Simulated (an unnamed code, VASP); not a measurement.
# BAs in two plane-wave programs, part 2 of 2

Wanted: the spread between two codes on one cell, functional and k mesh. The cell is taken from a series of VASP runs on this material, whose earlier steps may have relaxed, scaled or displaced it; both programs get it as it stands.

VASP 6.6.1 and the unnamed code.

So far: Set-up; the unnamed code: zone-centre phonons, PBE.

**3. VASP: zone-centre phonons, PBE**

Level of this step: PBE; plane waves and PAW (As, B) (VASP).

The same cell, functional and mesh now go to VASP, with its own data sets and cutoff.

Lines of VASP's logs that name or quote its potential files are left out.

The input, INCAR:

```
SYSTEM = BAs
PREC = Accurate
ENCUT = 450
EDIFF = 1E-08
NELM = 100
ISMEAR = 0
SIGMA = 0.03
LREAL = .FALSE.
ALGO = Normal
GGA = PE
NBANDS = 10
LORBIT = 11
LWAVE = .FALSE.
LCHARG = .FALSE.
KPAR = 2
IBRION = 8
LEPSILON = .TRUE.
ISIF = 2
```

The input, POSCAR:

```
BAs
1.0
    0.0000000000      2.4085058405      2.4085058405
    2.4085058405      0.0000000000      2.4085058405
    2.4085058405      2.4085058405      0.0000000000
As B
1 1
Direct
    0.7500000000      0.7500000000      0.7500000000
    0.0000000000      0.0000000000      0.0000000000
```

The input, KPOINTS:

```
Automatic mesh
0
Gamma
8 8 8
0 0 0
```

The projector-augmented-wave data sets are As and B (PBE family, release 64).

Run with:

```console
$ mpirun -np 2 vasp_std
```

Numbers of over 12 decimals in the logs are rounded to 6 here.

The program printed:

```text
[banner, memory and clock lines left out]
running    2 mpi-ranks, on    1 nodes
 distrk:  each k-point on    1 cores,    2 groups
 distr:  one band on    1 cores,    1 groups

 POSCAR found type information on POSCAR AsB
 POSCAR found :  2 types and       2 ions
 LDA part: xc-table for (Slater+PW92), standard interpolation
 POSCAR, INCAR and KPOINTS ok, starting setup
 FFT: planning ... GRIDC
 FFT: planning ... GRID_SOFT
 FFT: planning ... GRID
 WAVECAR not read
 entering main loop
       N       E                     dE             d eps       ncg     rms          rms(c)
DAV:   1     0.111054028854E+02    0.11105E+02   -0.33998E+03   580   0.628E+02
DAV:   2    -0.114349627122E+02   -0.22540E+02   -0.21114E+02   842   0.100E+02
DAV:   3    -0.120018088650E+02   -0.56685E+00   -0.56576E+00   694   0.159E+01
DAV:   4    -0.120032665705E+02   -0.14577E-02   -0.14576E-02   700   0.925E-01
DAV:   5    -0.120032690136E+02   -0.24430E-05   -0.24430E-05   668   0.381E-02    0.476E+00
DAV:   6    -0.114673612692E+02    0.53591E+00   -0.15681E+00   626   0.539E+00    0.232E+00
DAV:   7    -0.114139867088E+02    0.53375E-01   -0.17632E-01   710   0.222E+00    0.957E-01
DAV:   8    -0.114075802432E+02    0.64065E-02   -0.20462E-02   632   0.852E-01    0.988E-02
DAV:   9    -0.114078763936E+02   -0.29615E-03   -0.73299E-04   668   0.167E-01    0.572E-02
DAV:  10    -0.114080461132E+02   -0.16972E-03   -0.22495E-04   634   0.962E-02    0.133E-02
DAV:  11    -0.114080518825E+02   -0.57693E-05   -0.62458E-06   718   0.178E-02    0.109E-02
DAV:  12    -0.114080518898E+02   -0.72629E-08   -0.29186E-06   640   0.987E-03    0.323E-03
DAV:  13    -0.114080519528E+02   -0.63035E-07   -0.85342E-08   692   0.204E-03    0.107E-03
DAV:  14    -0.114080520714E+02   -0.11856E-06   -0.15553E-08   632   0.870E-04    0.101E-04
DAV:  15    -0.114080520777E+02   -0.63539E-08   -0.35057E-10   364   0.148E-04
   1 F= -.11408052E+02 E0= -.11408052E+02  d E =-.161042E-15
 Linear response reoptimize wavefunctions to high precision
DAV:   1    -0.114080520680E+02    0.97714E-08   -0.95807E-11   410   0.562E-05
DAV:   2    -0.114080520680E+02   -0.11369E-12   -0.32158E-12   350   0.142E-05
 Linear response G [H, r] |phi>, progress :
  Direction:   1
       N       E                     dE             d eps       ncg     rms
RMM:   1    -0.491829786079E+02   -0.49183E+02   -0.67787E+01  1454   0.463E+01
RMM:   2    -0.371504720585E+02    0.12033E+02   -0.29200E+00   963   0.111E+01
RMM:   3    -0.371617352868E+02   -0.11263E-01   -0.83738E-03  1002   0.907E-01
RMM:   4    -0.371631690347E+02   -0.14337E-02    0.14042E-03  1018   0.102E-01
RMM:   5    -0.371633214784E+02   -0.15244E-03    0.16742E-04  1020   0.120E-02
RMM:   6    -0.371633366411E+02   -0.15163E-04    0.20867E-05  1017   0.182E-03
RMM:   7    -0.371633382600E+02   -0.16189E-05    0.48033E-06   939   0.381E-04
RMM:   8    -0.371633384443E+02   -0.18431E-06    0.26649E-06   865   0.205E-04
RMM:   9    -0.371633384406E+02    0.36332E-08    0.20651E-06   794   0.185E-04
RMM:  10    -0.371633384231E+02    0.17516E-07   -0.89505E-07   715   0.185E-04
RMM:  11    -0.371633383628E+02    0.60323E-07   -0.10957E-05   631   0.185E-04
RMM:  12    -0.371633383097E+02    0.53141E-07   -0.25071E-05   569   0.185E-04
 Linear response G [H, r] |phi>, progress :
  Direction:   2
       N       E                     dE             d eps       ncg     rms
RMM:   1    -0.480620012609E+02   -0.48062E+02   -0.91122E+01  1440   0.442E+01
RMM:   2    -0.383643012501E+02    0.96977E+01   -0.19357E+00   954   0.965E+00
RMM:   3    -0.383857535344E+02   -0.21452E-01    0.14843E-03  1008   0.738E-01
RMM:   4    -0.383873061944E+02   -0.15527E-02    0.14414E-03  1011   0.833E-02
RMM:   5    -0.383874557395E+02   -0.14955E-03    0.16323E-04  1028   0.100E-02
RMM:   6    -0.383874706800E+02   -0.14940E-04    0.17566E-05  1017   0.160E-03
RMM:   7    -0.383874722895E+02   -0.16096E-05    0.15472E-06   923   0.398E-04
RMM:   8    -0.383874724860E+02   -0.19651E-06   -0.26842E-07   872   0.251E-04
RMM:   9    -0.383874724871E+02   -0.10355E-08   -0.25417E-07   796   0.233E-04
RMM:  10    -0.383874724899E+02   -0.28790E-08   -0.14284E-07   712   0.233E-04
RMM:  11    -0.383874725009E+02   -0.10922E-07    0.57202E-06   633   0.233E-04
 Linear response G [H, r] |phi>, progress :
  Direction:   3
       N       E                     dE             d eps       ncg     rms
RMM:   1    -0.245803948846E+02   -0.24580E+02    0.12646E+02  1367   0.429E+01
RMM:   2    -0.223056121718E+02    0.22748E+01   -0.25905E+00   942   0.101E+01
RMM:   3    -0.223019364311E+02    0.36757E-02   -0.36960E-02   986   0.965E-01
RMM:   4    -0.223015638356E+02    0.37260E-03   -0.47732E-04  1021   0.116E-01
RMM:   5    -0.223015588404E+02    0.49953E-05   -0.12746E-05  1007   0.148E-02
RMM:   6    -0.223015585518E+02    0.28860E-06   -0.49025E-07   988   0.209E-03
RMM:   7    -0.223015585222E+02    0.29552E-07    0.28018E-07   905   0.333E-04
RMM:   8    -0.223015585271E+02   -0.49292E-08    0.15578E-06   809   0.952E-05
RMM:   9    -0.223015585194E+02    0.77674E-08    0.75609E-07   730   0.677E-05
RMM:  10    -0.223015585163E+02    0.30692E-08    0.65379E-07   657   0.677E-05
RMM:  11    -0.223015585148E+02    0.15301E-08    0.45283E-06   602   0.678E-05
[...]
change of polarisation eV/A/(eV/A) component  3 :     0.222    -0.264     0.737
 dielectric tensor                  component  3 :     1.438    -1.707     5.773
 Linear response to external field, progress :
  Direction:   1
       N       E                     dE             d eps       ncg     rms          rms(c)
RMM:   1    -0.723975952460E+00   -0.72398E+00   -0.33822E+00  4251   0.305E+00
RMM:   2    -0.742899978610E+00   -0.18924E-01   -0.75154E-03  3115   0.414E-01    0.131E+00
RMM:   3    -0.733449447130E+00    0.94505E-02   -0.59415E-03  3195   0.461E-01    0.764E-01
RMM:   4    -0.769670087336E+00   -0.36221E-01   -0.88499E-03  3134   0.590E-01    0.806E-02
RMM:   5    -0.775387070490E+00   -0.57170E-02   -0.20607E-04  3204   0.950E-02    0.132E-02
RMM:   6    -0.775748889640E+00   -0.36182E-03   -0.41224E-06  3295   0.142E-02    0.638E-03
RMM:   7    -0.776029650231E+00   -0.28076E-03   -0.25412E-06  3192   0.117E-02    0.568E-04
RMM:   8    -0.776037629747E+00   -0.79795E-05   -0.41405E-08  3371   0.840E-04    0.166E-04
RMM:   9    -0.776035840717E+00    0.17890E-05   -0.83769E-09  3131   0.327E-04    0.391E-05
RMM:  10    -0.776036297657E+00   -0.45694E-06   -0.31162E-09  2937   0.982E-05    0.543E-06
 change of polarisation eV/A/(eV/A) component  1 :     1.434     0.457     0.241
 dielectric tensor                  component  1 :    10.285     2.962     1.562
 Linear response to external field, progress :
  Direction:   2
       N       E                     dE             d eps       ncg     rms          rms(c)
RMM:   1    -0.723944432964E+00   -0.72394E+00   -0.33818E+00  4253   0.305E+00
RMM:   2    -0.742896594820E+00   -0.18952E-01   -0.77093E-03  3117   0.415E-01    0.131E+00
RMM:   3    -0.733448197313E+00    0.94484E-02   -0.59773E-03  3195   0.461E-01    0.764E-01
RMM:   4    -0.769665571890E+00   -0.36217E-01   -0.88789E-03  3131   0.590E-01    0.807E-02
RMM:   5    -0.775387260084E+00   -0.57217E-02   -0.20429E-04  3202   0.950E-02    0.132E-02
RMM:   6    -0.775749291709E+00   -0.36203E-03   -0.38167E-06  3293   0.143E-02    0.636E-03
RMM:   7    -0.776029905900E+00   -0.28061E-03   -0.24082E-06  3193   0.117E-02    0.567E-04
RMM:   8    -0.776037640160E+00   -0.77343E-05   -0.21061E-08  3372   0.835E-04    0.165E-04
RMM:   9    -0.776035921976E+00    0.17182E-05   -0.33154E-09  3136   0.327E-04    0.386E-05
RMM:  10    -0.776036391765E+00   -0.46979E-06    0.32628E-10  2926   0.981E-05    0.546E-06
 change of polarisation eV/A/(eV/A) component  2 :     0.444     1.434     0.212
 dielectric tensor                  component  2 :     2.876    10.285     1.371
 Linear response to external field, progress :
  Direction:   3
       N       E                     dE             d eps       ncg     rms          rms(c)
RMM:   1    -0.724007043496E+00   -0.72401E+00   -0.33825E+00  4249   0.305E+00
RMM:   2    -0.742899216863E+00   -0.18892E-01   -0.75313E-03  3115   0.414E-01    0.131E+00
RMM:   3    -0.733448807446E+00    0.94504E-02   -0.59520E-03  3196   0.461E-01    0.764E-01
RMM:   4    -0.769668742474E+00   -0.36220E-01   -0.88594E-03  3133   0.590E-01    0.806E-02
RMM:   5    -0.775387016311E+00   -0.57183E-02   -0.20601E-04  3205   0.950E-02    0.132E-02
RMM:   6    -0.775749188258E+00   -0.36217E-03   -0.41144E-06  3290   0.143E-02    0.637E-03
RMM:   7    -0.776029808429E+00   -0.28062E-03   -0.25310E-06  3200   0.117E-02    0.567E-04
RMM:   8    -0.776037717586E+00   -0.79092E-05   -0.39956E-08  3368   0.839E-04    0.165E-04
RMM:   9    -0.776035943033E+00    0.17746E-05   -0.46874E-09  3142   0.327E-04    0.390E-05
RMM:  10    -0.776036414065E+00   -0.47103E-06   -0.25644E-09  2932   0.981E-05    0.544E-06
 change of polarisation eV/A/(eV/A) component  3 :     0.343     0.355     1.434
 dielectric tensor                  component  3 :     2.224     2.301    10.285
 Linear response DOF=           2
 Linear response progress:
  Degree of freedom:   1/  2
       N       E                     dE             d eps       ncg     rms          rms(c)
RMM:   1    -0.390363217129E-01   -0.39036E-01    0.32402E-02  4488   0.113E+00
RMM:   2    -0.369677917893E-01    0.20685E-02   -0.17624E-03  3014   0.209E-01    0.931E-02
RMM:   3    -0.367596732280E-01    0.20812E-03   -0.19989E-04  3224   0.289E-02    0.554E-02
RMM:   4    -0.367492944827E-01    0.10379E-04   -0.20073E-04  3117   0.361E-02    0.362E-03
RMM:   5    -0.367305233723E-01    0.18771E-04   -0.20841E-05  3289   0.357E-03    0.847E-04
RMM:   6    -0.367253233545E-01    0.52000E-05   -0.15520E-06  3235   0.100E-03    0.221E-04
RMM:   7    -0.367229910255E-01    0.23323E-05   -0.57342E-07  3296   0.388E-04    0.389E-05
RMM:   8    -0.367229530576E-01    0.37968E-07   -0.10401E-07  3400   0.379E-05    0.276E-05
RMM:   9    -0.367230967333E-01   -0.14368E-06   -0.64751E-08  3332   0.412E-05    0.248E-06
RMM:  10    -0.367230769938E-01    0.19739E-07    0.28627E-08  3216   0.909E-06    0.152E-06
RMM:  11    -0.367230798546E-01   -0.28608E-08    0.35892E-08  3016   0.868E-06    0.390E-07
 first order change of Fermi-energy   0.92139E-04
 force on displaced ion       1 direction 1 : -16.050   0.000   0.000
 Born effective charge ion    1 direction 1 :   0.401   0.000   0.000
 Linear response progress:
  Degree of freedom:   2/  2
       N       E                     dE             d eps       ncg     rms          rms(c)
RMM:   1    -0.426630542840E-01   -0.42663E-01    0.33990E-03  4435   0.107E+00
RMM:   2    -0.398595022682E-01    0.28036E-02   -0.79724E-04  2991   0.212E-01    0.922E-02
RMM:   3    -0.399471538427E-01   -0.87652E-04    0.25516E-05  3130   0.603E-02    0.492E-02
RMM:   4    -0.402140466090E-01   -0.26689E-03   -0.12994E-05  3064   0.573E-02    0.787E-03
RMM:   5    -0.401925620187E-01    0.21485E-04    0.92430E-06  3196   0.920E-03    0.699E-04
RMM:   6    -0.401905610451E-01    0.20010E-05    0.94658E-07  3257   0.839E-04    0.332E-04
RMM:   7    -0.401900715144E-01    0.48953E-06    0.42475E-07  3224   0.411E-04    0.557E-05
RMM:   8    -0.401903124559E-01   -0.24094E-06   -0.43913E-08  3311   0.970E-05    0.166E-05
RMM:   9    -0.401902672876E-01    0.45168E-07   -0.33229E-08  3370   0.320E-05    0.497E-06
RMM:  10    -0.401902703447E-01   -0.30571E-08   -0.93583E-09  3303   0.142E-05    0.598E-07
 first order change of Fermi-energy   0.16431E-03
 force on displaced ion       2 direction 1 : -16.057  -0.000  -0.000
 Born effective charge ion    2 direction 1 :  -0.502   0.000   0.000
 Born effective charges drift removed
 Linear response finished
```

Hardware: 2 MPI ranks of Intel Xeon 6975P-C (Granite Rapids), shared host.

OUTCAR, selected parts (step 3):

```text
ion  position               nearest neighbor table
   1  0.750  0.750  0.750-   2 2.09   2 2.09   2 2.09   2 2.09
   2  0.000  0.000  0.000-   1 2.09   1 2.09   1 2.09   1 2.09

  LATTYP: Found a face centered cubic cell.
 ALAT       =     4.8170116810

 Subroutine GETGRP returns: Found 24 space group operations
 (whereof 24 operations were pure point group operations)

The static configuration has the point symmetry T_d .

 Found     29 irreducible k-points:

   k-points           NKPTS =     29   k-points in BZ     NKDIM =     29   number of bands    NBANDS=     10

   dimension x,y,z NGX =    24 NGY =   24 NGZ =   24
   dimension x,y,z NGXF=    48 NGYF=   48 NGZF=   48

   ENCUT  =  450.0 eV  33.07 Ry    5.75 a.u.   5.89  5.89  5.89*2*pi/ulx,y,z

   NELECT =       8.0000    total number of electrons

 k-points in reciprocal lattice and weights: Automatic mesh
   0.00000000  0.00000000  0.00000000       0.002
   0.12500000  0.00000000  0.00000000       0.016
   0.25000000  0.00000000  0.00000000       0.016
   0.37500000  0.00000000  0.00000000       0.016
   0.50000000  0.00000000  0.00000000       0.008
   0.12500000  0.12500000  0.00000000       0.012
   0.25000000  0.12500000  0.00000000       0.047
   0.37500000  0.12500000  0.00000000       0.047
   0.50000000  0.12500000  0.00000000       0.047
[...]
-0.37500000  0.50000000  0.12500000       0.023
  -0.25000000  0.50000000  0.25000000       0.012

 average (electrostatic) potential at core
       1 -49.0210       2 -27.0967

  Total        0.0010473      0.0010473      0.0010473     -0.0000000      0.0000000      0.0000000
  in kB        0.0600517      0.0600517      0.0600517     -0.0000000      0.0000000      0.0000000
  external PRESSURE =       0.0600517 kB  Pullay stress =       0.0000000 kB

  energy-cutoff  :      450.00
  volume of cell :       27.94
      direct lattice vectors                 reciprocal lattice vectors
     0.000000000  2.408505841  2.408505841    -0.207597587  0.207597587  0.207597587
     2.408505841  0.000000000  2.408505841     0.207597587 -0.207597587  0.207597587
     2.408505841  2.408505841  0.000000000     0.207597587  0.207597587 -0.207597587

 POSITION                                       TOTAL-FORCE (eV/Angst)
 -----------------------------------------------------------------------------------
      3.61276      3.61276      3.61276         0.000000      0.000000      0.000000
      0.00000      0.00000      0.00000        -0.000000     -0.000000     -0.000000
 -----------------------------------------------------------------------------------
    total drift:                               -0.000000     -0.000000     -0.000000

 MACROSCOPIC STATIC DIELECTRIC TENSOR (including local field effects in DFT)
 ------------------------------------------------------
          10.285242     0.000000    -0.000000
          -0.000000    10.285242     0.000000
           0.000000     0.000000    10.285242
 ------------------------------------------------------

 PIEZOELECTRIC TENSOR (including local field effects)  for field in x, y, z        (C/m^2)
          XX          YY          ZZ          XY          YZ          ZX
  --------------------------------------------------------------------------------
  x     0.00000     0.00000     0.00000     0.00000    -0.05208     0.00000
  y     0.00000     0.00000    -0.00000     0.00000     0.00000    -0.05208
  z    -0.00000     0.00000     0.00000    -0.05208     0.00000     0.00000

 BORN EFFECTIVE CHARGES (including local field effects) (in |e|, cummulative output)
 ---------------------------------------------------------------------------------
 ion    1
    1     0.44853     0.00000     0.00000
    2     0.00000     0.44853     0.00000
    3     0.00000     0.00000     0.44853
 ion    2
    1    -0.44853     0.00000     0.00000
    2     0.00000    -0.44853     0.00000
    3    -0.00000    -0.00000    -0.44853

 Eigenvectors and eigenvalues of the dynamical matrix
 ----------------------------------------------------

   1 f  =   20.380076 THz   128.051795 2PiTHz  679.806165 cm-1    84.285184 meV
             X         Y         Z           dx          dy          dz
      3.612759  3.612759  3.612759    -0.000000   -0.355039    0.000000
      0.000000  0.000000  0.000000    -0.000000    0.934851    0.000000

   2 f  =   20.380076 THz   128.051795 2PiTHz  679.806165 cm-1    84.285184 meV
             X         Y         Z           dx          dy          dz
      3.612759  3.612759  3.612759     0.000000   -0.000000   -0.355039
      0.000000  0.000000  0.000000     0.000000    0.000000    0.934851

   3 f  =   20.380076 THz   128.051795 2PiTHz  679.806165 cm-1    84.285184 meV
             X         Y         Z           dx          dy          dz
      3.612759  3.612759  3.612759     0.355039    0.000000    0.000000
      0.000000  0.000000  0.000000    -0.934851    0.000000    0.000000

   4 f/i=    0.001468 THz     0.009222 2PiTHz    0.048958 cm-1     0.006070 meV
             X         Y         Z           dx          dy          dz
      3.612759  3.612759  3.612759    -0.934851    0.000000   -0.000000
      0.000000  0.000000  0.000000    -0.355039   -0.000000    0.000000

   5 f/i=    0.001468 THz     0.009222 2PiTHz    0.048958 cm-1     0.006070 meV
             X         Y         Z           dx          dy          dz
      3.612759  3.612759  3.612759    -0.000000   -0.934851    0.000000
      0.000000  0.000000  0.000000    -0.000000   -0.355039    0.000000

   6 f/i=    0.001468 THz     0.009222 2PiTHz    0.048958 cm-1     0.006070 meV
             X         Y         Z           dx          dy          dz
      3.612759  3.612759  3.612759    -0.000000    0.000000    0.934851
      0.000000  0.000000  0.000000     0.000000    0.000000    0.355039

 MACROSCOPIC STATIC DIELECTRIC TENSOR IONIC CONTRIBUTION
 ------------------------------------------------------
           0.081156     0.000000     0.000000
           0.000000     0.081156     0.000000
           0.000000     0.000000     0.081156
 ------------------------------------------------------

 ELASTIC MODULI CONTR FROM IONIC RELAXATION (kBar)
 Direction    XX          YY          ZZ          XY          YZ          ZX
 --------------------------------------------------------------------------------
 XX          -0.0000     -0.0000     -0.0000      0.0000     -0.0000     -0.0000
 YY          -0.0000     -0.0000     -0.0000     -0.0000      0.0000     -0.0000
 ZZ          -0.0000     -0.0000     -0.0000     -0.0000     -0.0000      0.0000
 XY           0.0000     -0.0000     -0.0000   -146.0911     -0.0000     -0.0000
 YZ          -0.0000      0.0000     -0.0000     -0.0000   -146.0911      0.0000
 ZX          -0.0000     -0.0000      0.0000     -0.0000      0.0000   -146.0911
 --------------------------------------------------------------------------------

 PIEZOELECTRIC TENSOR IONIC CONTR  for field in x, y, z        (C/m^2)
          XX          YY          ZZ          XY          YZ          ZX
  --------------------------------------------------------------------------------
  x     0.00000     0.00000     0.00000    -0.00000     0.10246     0.00000
  y     0.00000     0.00000    -0.00000     0.00000    -0.00000     0.10246
  z     0.00000     0.00000     0.00000     0.10246     0.00000     0.00000
```

The gap is read on the k-mesh alone, so it is an upper bound where the band edges lie off the mesh. Energies printed during the response cycles are not total energies of the cell.

**4. Differences**

Known differences besides the potentials themselves: the data sets hold 18 valence electrons in the unnamed code (default PAW (the set named soft_2) files) and 8 in VASP; the cutoff is 420 eV in the unnamed code and 450 eV in VASP; VASP leaves aspherical gradient terms in its spheres out (LASPH is not set), the unnamed code keeps them. Total energies have different zeros and are not compared.

Both answers:

```tsv
quantity	unnamed code	VASP	difference
ε∞ xx	9.88	10.29	-3.93 %
ε∞ yy	9.88	10.29	-3.93 %
ε∞ zz	9.88	10.29	-3.93 %
Born charge of As1 (mean of the diagonal) (e)	0.43	0.45	-0.02
Born charge of B2 (mean of the diagonal) (e)	-0.43	-0.45	+0.02
optical mode 1 to 3 (cm⁻¹)	674.4	679.8	-0.79 %
```

Modes are paired by rising frequency and degeneracy, not by their patterns, so a pair may still set unlike modes beside each other.

**5. Summary of results**

| Quantity | Value |
| --- | --- |
| r.m.s. difference of the optical zone-centre modes, each program's sorted by frequency (zone-centre phonons, PBE) | 5.4 cm⁻¹ |
| difference in ε∞ xx (zone-centre phonons, PBE) | -3.9 % |

The r.m.s. difference of the optical zone-centre modes, each program's sorted by frequency is 5.4 cm⁻¹ (zone-centre phonons, PBE). Among the rows given in per cent, the largest difference of the zone-centre phonons, PBE pair is in ε∞ xx, -3.9 %; the dielectric tensor converges slowly with the mesh, which the unnamed code refines and VASP takes as typed. Such differences can come from data sets, numerical settings and the points named under the comparisons, not from the functional's error against experiment.

[Lines on the potential files, build, host, timing and source positions are cut from VASP's logs without a mark.]

[Logs are printed without paths, hosts, clocks, repeated set-up lines and the standing remarks that a program may print on its own settings, such as how far it seeks lower states.]

[Hosts, paths, dates, database ids (printed as entryN), source tags and the programs' standing remarks are cut or masked in the printed files.]
